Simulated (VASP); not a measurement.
InCuSnSe4: equation of state with PBE

InCuSnSe4:

```
Sn In Se Cu
1.0
    -2.95012    2.95012    5.74088
     2.95012   -2.95012    5.74088
     2.95012    2.95012   -5.74088
Sn In Se Cu
1 1 4 1
Cartesian
  0.0000 0.0000 5.7409
  0.0000 2.9501 2.8704
  4.3941 1.3205 1.4169
  -1.4440 1.6296 7.1578
  1.3205 1.5061 -1.4169
  1.6296 1.4440 4.3239
  2.9501 0.0000 2.8704
```

The cell comes from a database or a generator and needn't be the stable form of this composition.

```json
{
  "Program": "VASP 6.6.1",
  "Task": "equation of state",
  "Functional": "PBE",
  "Potentials or basis": "VASP PAW PBE potentials, release 64 (Sn_d, In_d, Se, Cu)",
  "Cutoff": "520 eV",
  "k mesh": "7 × 7 × 7",
  "Occupations": "fermi-dirac, width 0.05 eV",
  "Spin": "no spin polarisation"
}
```

```json
{"Equilibrium volume": "28.58 Å³/atom", "Bulk modulus at fixed shape and positions": "49 GPa", "Pressure derivative of the bulk modulus": "4.8 (rough: it moves with the points fitted)"}
```

Energy against volume, from the lowest point:
```
volume (Å³/atom)  energy (meV/atom)
          26.838              18.26
          27.409               7.91
          27.980               1.98
          28.551               0.00
          29.122               1.54
```

All runs of the series together: 49 min on 1 thread of Intel(R) Xeon(R) 6975P-C (Granite Rapids) (shared host).

Caveat: the cell was scaled at fixed shape and fractional positions, which overstates the stiffness of a crystal with free parameters, most of all of layers and chains; the run has no spin polarisation.
